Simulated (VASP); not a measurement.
# Ta3Ru2 (P4/mmm) in VASP: a series of runs

The runs below take Ta3Ru2 through single point, with PBEsol.

All numbers are computed with VASP 6.6.1; they aren't measurements. Logs are shortened: lines on timing, memory, paths and dates and some standing lists are left out, and cuts for length are marked.

### Step 1. The cell of the first run

Symmetry: P4/mmm, No. 123, tetragonal system. The conventional cell has a = 3.141 Å, b = 3.141 Å, c = 16.105 Å, α = 90.00°, β = 90.00°, γ = 90.00°. Ta (site symmetry 4mm) has 4 Ru at 2.78 Å and 10 Ta at 2.79 to 3.38 Å within 3.7 Å. Within 3.6 Å of Ta (site symmetry 4mm) lie 8 Ru at 2.71 to 2.72 Å and 6 Ta at 3.14 to 3.22 Å. Ta (site symmetry 4/mmm) has 8 Ru at 2.72 Å and 6 Ta at 3.14 Å within 3.6 Å. Ta (site symmetry 4/mmm) has 12 Ta at 2.79 to 3.14 Å and 2 Ru at 3.36 Å within 3.7 Å. Within 3.6 Å of Ru (site symmetry 4mm) lie 9 Ta at 2.71 to 3.36 Å and 5 Ru at 3.12 to 3.14 Å. Ru (site symmetry 4mm) has 8 Ta at 2.72 Å and 6 Ru at 3.12 to 3.14 Å within 3.6 Å.

### Step 2. Single point, PBEsol (strain -0.015 along x and y, +0.030 along z)

Input file INCAR:

```
SYSTEM = Ta3Ru2
PREC = Accurate
ENCUT = 520
EDIFF = 1E-6
ISMEAR = 0
SIGMA = 0.15
LREAL = .False.
LASPH = .True.
NELM = 80
ALGO = Fast
ISIF = 2
LWAVE = .False.
LCHARG = .True.
GGA = PS
LELF = .True.
LVHAR = .True.
NBANDS = 72
```

Input file KPOINTS:

```
Automatic mesh
0
Gamma
  12 12 4
  0 0 0
```

Input file POSCAR:

```
Ta3Ru2
1.0
    3.1411153820      0.0000000000      0.0000000000
    0.0000000000      3.1411153820      0.0000000000
    0.0000000000      0.0000000000     16.1049803154
Ta Ru
6 4
Direct
    0.0000000000      0.0000000000      0.8952061979
    0.0000000000      0.0000000000      0.1047938021
    0.0000000000      0.0000000000      0.3047524220
    0.0000000000      0.0000000000      0.5000000000
    0.0000000000      0.0000000000      0.6952475780
    0.5000000000      0.5000000000      0.0000000000
    0.5000000000      0.5000000000      0.2087687761
    0.5000000000      0.5000000000      0.4025919502
    0.5000000000      0.5000000000      0.5974080498
    0.5000000000      0.5000000000      0.7912312239
```

Potentials or basis: VASP PAW PBE potentials, release 64 (Ta_pv, Ru_pv).

Run with:

```console
cat potpaw_PBE.64/Ta_pv/POTCAR potpaw_PBE.64/Ru_pv/POTCAR > POTCAR
mpirun -np 1 vasp_std > vasp.out
```

OUTCAR:

```text
SYSTEM = Ta3Ru2
   PREC = Accurate
   ENCUT = 520
   EDIFF = 1E-6
   ISMEAR = 0
   LREAL = .False.
   LASPH = .True.
   NELM = 80
   ISIF = 2
   GGA = PS

 ion  position               nearest neighbor table
   1  0.000  0.000  0.895-  10 2.78  10 2.78  10 2.78  10 2.78   6 2.79   6 2.79   6 2.79   6 2.79
                             5 3.22   2 3.38
   2  0.000  0.000  0.105-   7 2.78   7 2.78   7 2.78   7 2.78   6 2.79   6 2.79   6 2.79   6 2.79
                             3 3.22   1 3.38
   3  0.000  0.000  0.305-   7 2.71   7 2.71   7 2.71   7 2.71   8 2.72   8 2.72   8 2.72   8 2.72
                             4 3.14   2 3.22
   4  0.000  0.000  0.500-   8 2.72   9 2.72   8 2.72   9 2.72   8 2.72   9 2.72   8 2.72   9 2.72
                             3 3.14   5 3.14
   5  0.000  0.000  0.695-  10 2.71  10 2.71  10 2.71  10 2.71   9 2.72   9 2.72   9 2.72   9 2.72
                             4 3.14   1 3.22
   6  0.500  0.500  0.000-   1 2.79   2 2.79   1 2.79   2 2.79   1 2.79   2 2.79   1 2.79   2 2.79
                             7 3.36  10 3.36
   7  0.500  0.500  0.209-   3 2.71   3 2.71   3 2.71   3 2.71   2 2.78   2 2.78   2 2.78   2 2.78
                             8 3.12   6 3.36
   8  0.500  0.500  0.403-   4 2.72   4 2.72   4 2.72   4 2.72   3 2.72   3 2.72   3 2.72   3 2.72
                             7 3.12   9 3.14
   9  0.500  0.500  0.597-   4 2.72   4 2.72   4 2.72   4 2.72   5 2.72   5 2.72   5 2.72   5 2.72
                            10 3.12   8 3.14
  10  0.500  0.500  0.791-   5 2.71   5 2.71   5 2.71   5 2.71   1 2.78   1 2.78   1 2.78   1 2.78
                             9 3.12   6 3.36

  LATTYP: Found a simple tetragonal cell.
 ALAT       =     3.1411153820
 C/A-ratio  =     5.1271533697

  Lattice vectors:

 A1 = (   3.1411153820,   0.0000000000,   0.0000000000)
 A2 = (   0.0000000000,   3.1411153820,   0.0000000000)
 A3 = (   0.0000000000,   0.0000000000,  16.1049803154)

Analysis of symmetry for initial positions (statically):
=====================================================================
 Subroutine PRICEL returns:
 Original cell was already a primitive cell.

 Routine SETGRP: Setting up the symmetry group for a
 simple tetragonal supercell.

 Subroutine GETGRP returns: Found 16 space group operations
 (whereof 16 operations were pure point group operations)
 out of a pool of 16 trial point group operations.

The static configuration has the point symmetry D_4h.

Analysis of symmetry for dynamics (positions and initial velocities):
=====================================================================
 Subroutine PRICEL returns:
 Original cell was already a primitive cell.

 Routine SETGRP: Setting up the symmetry group for a
 simple tetragonal supercell.

 Subroutine GETGRP returns: Found 16 space group operations
 (whereof 16 operations were pure point group operations)
 out of a pool of 16 trial point group operations.

The dynamic configuration has the point symmetry D_4h.

 Subroutine INISYM returns: Found 16 space group operations
 (whereof 16 operations are pure point group operations),
 and found     1 'primitive' translations

----------------------------------------------------------------------------------------

                                     Primitive cell

  volume of cell :     158.9015

  direct lattice vectors                    reciprocal lattice vectors
     3.141115382  0.000000000  0.000000000     0.318358251  0.000000000  0.000000000
     0.000000000  3.141115382  0.000000000     0.000000000  0.318358251  0.000000000
     0.000000000  0.000000000 16.104980315     0.000000000  0.000000000  0.062092594

  length of vectors
     3.141115382  3.141115382 16.104980315     0.318358251  0.318358251  0.062092594

  position of ions in fractional coordinates (direct lattice)
     0.000000000  0.000000000  0.895206198
     0.000000000  0.000000000  0.104793802
     0.000000000  0.000000000  0.304752422
     0.000000000  0.000000000  0.500000000
     0.000000000  0.000000000  0.695247578
     0.500000000  0.500000000  0.000000000
     0.500000000  0.500000000  0.208768776
     0.500000000  0.500000000  0.402591950
     0.500000000  0.500000000  0.597408050
     0.500000000  0.500000000  0.791231224

  ion indices of the primitive-cell ions
   primitive index   ion index
                 1           1
                 2           2
                 3           3
                 4           4
                 5           5
                 6           6
                 7           7
                 8           8
                 9           9
                10          10

----------------------------------------------------------------------------------------

 KPOINTS: Automatic mesh

Automatic generation of k-mesh.
 Grid dimensions read from file:
 generate k-points for:   12   12    4

 Generating k-lattice:

  Cartesian coordinates                     Fractional coordinates (reciprocal lattice)
     0.026529854  0.000000000  0.000000000     0.083333333  0.000000000  0.000000000
     0.000000000  0.026529854  0.000000000     0.000000000  0.083333333  0.000000000
     0.000000000  0.000000000  0.015523148     0.000000000  0.000000000  0.250000000

  Length of vectors
     0.026529854  0.026529854  0.015523148

  Shift w.r.t. Gamma in fractional coordinates (k-lattice)
     0.000000000  0.000000000  0.000000000

 Subroutine IBZKPT returns following result:
 ===========================================

 Found     84 irreducible k-points:

 Following reciprocal coordinates:
            Coordinates               Weight
  0.000000  0.000000  0.000000      1.000000
  0.083333  0.000000  0.000000      4.000000
  0.166667  0.000000  0.000000      4.000000
  0.250000  0.000000  0.000000      4.000000
  0.333333  0.000000  0.000000      4.000000
  0.416667  0.000000  0.000000      4.000000
[... 16 lines left out ...]
  0.333333  0.333333  0.000000      4.000000
  0.416667  0.333333  0.000000      8.000000
 [... further k-points ...]
   k-points           NKPTS =     84   k-points in BZ     NKDIM =     84   number of bands    NBANDS=     72
   number of dos      NEDOS =    301   number of ions     NIONS =     10
   total plane-waves  NPLWV =  69120
   dimension x,y,z NGX =    24 NGY =   24 NGZ =  120
   dimension x,y,z NGXF=    48 NGYF=   48 NGZF=  240
   ions per type =               6   4
   NGX,Y,Z   is equivalent  to a cutoff of  12.70, 12.70, 12.39 a.u.
   NGXF,Y,Z  is equivalent  to a cutoff of  25.40, 25.40, 24.77 a.u.
 SYSTEM =  Ta3Ru2
   PREC   = accura    normal or accurate (medium, high low for compatibility)
   ISTART =      0    job   : 0-new  1-cont  2-samecut
   ICHARG =      2    charge: 1-file 2-atom 10-const
   ISPIN  =      1    spin polarized calculation?
   LNONCOLLINEAR =      F non collinear calculations
   LSORBIT =      F    spin-orbit coupling
   LASPH  =      T    aspherical Exc in radial PAW
   ENCUT  =  520.0 eV  38.22 Ry    6.18 a.u.   5.84  5.84 29.94*2*pi/ulx,y,z
   NELM   =     80;   NELMIN=  2; NELMDL= -5     # of ELM steps
   EDIFF  = 0.1E-05   stopping-criterion for ELM
   LREAL  =      F    real-space projection
   EDIFFG = 0.1E-04   stopping-criterion for IOM
   NSW    =      0    number of steps for IOM
   IBRION =     -1    ionic relax: 0-MD 1-quasi-New 2-CG
   NFREE  =      0    steps in history (QN), initial steepest desc. (CG)
   ISIF   =      2    stress and relaxation
   ISYM   =      2    0-nonsym 1-usesym 2-fastsym
   POTIM  = 0.5000    time-step for ionic-motion
   TEBEG  =    0.0;   TEEND  =   0.0 temperature during run
   PSTRESS=    0.0 pullay stress
   NELECT =     122.0000    total number of electrons
   NUPDOWN=      -1.0000    fix difference up-down
   EMIN   =  10.00;   EMAX   =-10.00  energy-range for DOS
   EFERMI =   0.00;   METHOD = LEGACY
   ISMEAR =     0;   SIGMA  =   0.15  broadening in eV -4-tet -1-fermi 0-gaus
   EFERMI_NEDOS =   21; number of points for ismear=-14 and -15
   IALGO  =     68    algorithm
   IMIX   =      4    mixing-type and parameters
     AMIX     =   0.40;   BMIX     =  1.00
     AMIX_MAG =   1.60;   BMIX_MAG =  1.00
  volume/ion in A,a.u.               =      15.89       107.23
  Fermi-wavevector in a.u.,A,eV,Ry     =   1.499059  2.832811 30.574719  2.247178
  Thomas-Fermi vector in A             =   2.610738
   LORBIT       =      0    0 simple, 1 ext, 2 COOP (PROOUT), +10 PAW based schemes
   GGA     = PS    functional components
   LHFCALC =     F    Hartree Fock is set to
   AEXX    =    0.0000 exact exchange contribution
   IVDW    =     0    specifies the selected vdW correction
   LEPSILON=     F    determine dielectric tensor
   LRPA    =     F    only Hartree local field effects (RPA)
 non-spin polarized calculation
 RMM-DIIS sequential band-by-band and
 Gauss-broadening in eV      SIGMA  =   0.15
  energy-cutoff  :      520.00
  volume of cell :      158.90
 maximum number of plane-waves:      4352
 NGX is ok and might be reduce to    24
   NGX = 11   NGY = 11   NGZ = 59

 number of electron     121.9999979 magnetization

 Free energy of the ion-electron system (eV)
  ---------------------------------------------------
  ext. energy  EPLUGINS =         0.00000000
  ---------------------------------------------------
  free energy    TOTEN  =      -118.54472722 eV

  energy without entropy =     -118.41954493  energy(sigma->0) =     -118.48213607

 E-fermi :   8.8342     XC(G=0): -13.3741

 val. band max:        8.8321847488   @ k =   0.5000   0.0833   0.2500
 cond. band min:       8.8382806626   @ k =   0.2500   0.0000   0.0000
 fundamental gap:      0.0060959138
 Fermi energy:         8.8341617136

 k-point     1 :       0.0000    0.0000    0.0000
  band No.  band energies     occupation
      1     -34.4936      2.00000
      2     -34.4411      2.00000
      3     -34.3877      2.00000
      4     -34.3877      2.00000
      5     -34.3766      2.00000
      6     -34.3766      2.00000
[... 64 lines left out ...]
     71      10.4484      0.00000
     72      10.6247      0.00000

 k-point     2 :       0.0833    0.0000    0.0000
  band No.  band energies     occupation
      1     -34.4942      2.00000
      2     -34.4408      2.00000
      3     -34.3955      2.00000
      4     -34.3863      2.00000
      5     -34.3856      2.00000
      6     -34.3756      2.00000
[... 64 lines left out ...]
     71      10.1767      0.00000
     72      10.6162      0.00000

 k-point     3 :       0.1667    0.0000    0.0000
  band No.  band energies     occupation
      1     -34.4960      2.00000
      2     -34.4400      2.00000
      3     -34.4170      2.00000
      4     -34.4099      2.00000
      5     -34.3827      2.00000
      6     -34.3729      2.00000
[... 1564 lines left out ...]
     71      11.0440      0.00000
     72      11.5183      0.00000

 k-point    24 :       0.4167    0.3333    0.0000
  band No.  band energies     occupation
      1     -34.4977      2.00000
      2     -34.4862      2.00000
      3     -34.4807      2.00000
      4     -34.4724      2.00000
      5     -34.4592      2.00000
      6     -34.4188      2.00000
[... 64 lines left out ...]
     71      11.2635      0.00000
     72      12.6103      0.00000

 [... further k-points ...]

------------------------ aborting loop because EDIFF is reached ----------------------------------------

  FORCE on cell =-STRESS in cart. coord.  units (eV):
  Direction    XX          YY          ZZ          XY          YZ          ZX
  --------------------------------------------------------------------------------------
  -------------------------------------------------------------------------------------
  Total        2.1167561      2.1167561     -2.7183418      0.0000000      0.0000000      0.0000000
  in kB       21.3428995     21.3428995    -27.4085885      0.0000000      0.0000000      0.0000000
  external PRESSURE =       5.0924035 kB  Pullay stress =       0.0000000 kB

 VOLUME and BASIS-vectors are now :
 -----------------------------------------------------------------------------
  energy-cutoff  :      520.00
  volume of cell :      158.90
      direct lattice vectors                 reciprocal lattice vectors
     3.141115382  0.000000000  0.000000000     0.318358251  0.000000000  0.000000000
     0.000000000  3.141115382  0.000000000     0.000000000  0.318358251  0.000000000
     0.000000000  0.000000000 16.104980315     0.000000000  0.000000000  0.062092594

 POSITION                                       TOTAL-FORCE (eV/Angst)
 -----------------------------------------------------------------------------------
      0.00000      0.00000     14.41728        -0.000000      0.000000     -0.116659
      0.00000      0.00000      1.68770         0.000000      0.000000      0.116659
      0.00000      0.00000      4.90803        -0.000000     -0.000000      0.004043
      0.00000      0.00000      8.05249         0.000000      0.000000      0.000000
      0.00000      0.00000     11.19695         0.000000     -0.000000     -0.004043
      1.57056      1.57056      0.00000         0.000000      0.000000      0.000000
      1.57056      1.57056      3.36222         0.000000      0.000000     -0.161862
      1.57056      1.57056      6.48374         0.000000     -0.000000     -0.073850
      1.57056      1.57056      9.62124         0.000000      0.000000      0.073850
      1.57056      1.57056     12.74276         0.000000     -0.000000      0.161862
 -----------------------------------------------------------------------------------
    total drift:                                0.000000     -0.000000      0.000000

  FREE ENERGIE OF THE ION-ELECTRON SYSTEM (eV)
  ---------------------------------------------------
  free  energy   TOTEN  =      -118.5447272213 eV

  energy  without entropy=     -118.4195449274  energy(sigma->0) =     -118.48213607
```

It took 51 min on 1 thread of Oxide Virtual Turin-like, shared host; peak memory 0.71 GiB.

Results:

```yaml
Free_energy: -118.5447 eV
Pressure: 0.5 GPa
Largest_force: 0.162 eV/Å
Band_gap_on_the_k_mesh: zero (bands 61 and 62 overlap by 0.70 eV)
```

Forces on the atoms (eV/Å):
```
Ta   0.000  0.000 -0.117
Ta   0.000  0.000  0.117
Ta   0.000  0.000  0.004
Ta   0.000  0.000  0.000
Ta   0.000  0.000 -0.004
Ta   0.000  0.000  0.000
Ru   0.000  0.000 -0.162
Ru   0.000  0.000 -0.074
Ru   0.000  0.000  0.074
Ru   0.000  0.000  0.162
```

Levels at points of the mesh, in eV from the Fermi level:
| k point | band 58 | band 59 | band 60 | band 61 | band 62 | band 63 | band 64 | band 65 |
| --- | --- | --- | --- | --- | --- | --- | --- | --- |
| (0.00, 0.00, 0.00) | -1.65 | -1.46 | -0.02 | -0.02 | 0.06 | 0.49 | 0.61 | 0.61 |
| (0.50, 0.00, 0.00) | -0.41 | -0.36 | -0.30 | -0.10 | -0.10 | -0.03 | 0.01 | 0.05 |
| (0.50, 0.50, 0.00) | -0.41 | -0.38 | -0.34 | -0.19 | -0.19 | -0.10 | 0.05 | 0.12 |
| (0.00, 0.00, 0.50) | -1.47 | -0.88 | -0.51 | 0.13 | 0.13 | 0.19 | 0.19 | 0.76 |
| (0.50, 0.00, 0.50) | -0.97 | -0.74 | -0.64 | -0.10 | -0.07 | -0.04 | 0.03 | 0.42 |
| (0.50, 0.50, 0.50) | -0.34 | -0.19 | -0.19 | -0.18 | 0.07 | 0.15 | 0.29 | 0.32 |

Caveat: the cell differs from its parent crystal (strain -0.015 along x and y, +0.030 along z); the PAW data sets were made with another functional, which shifts forces and pressure a little; spin-orbit coupling is left out, which moves the levels of the heavy elements.

[end of part 1 of 3]
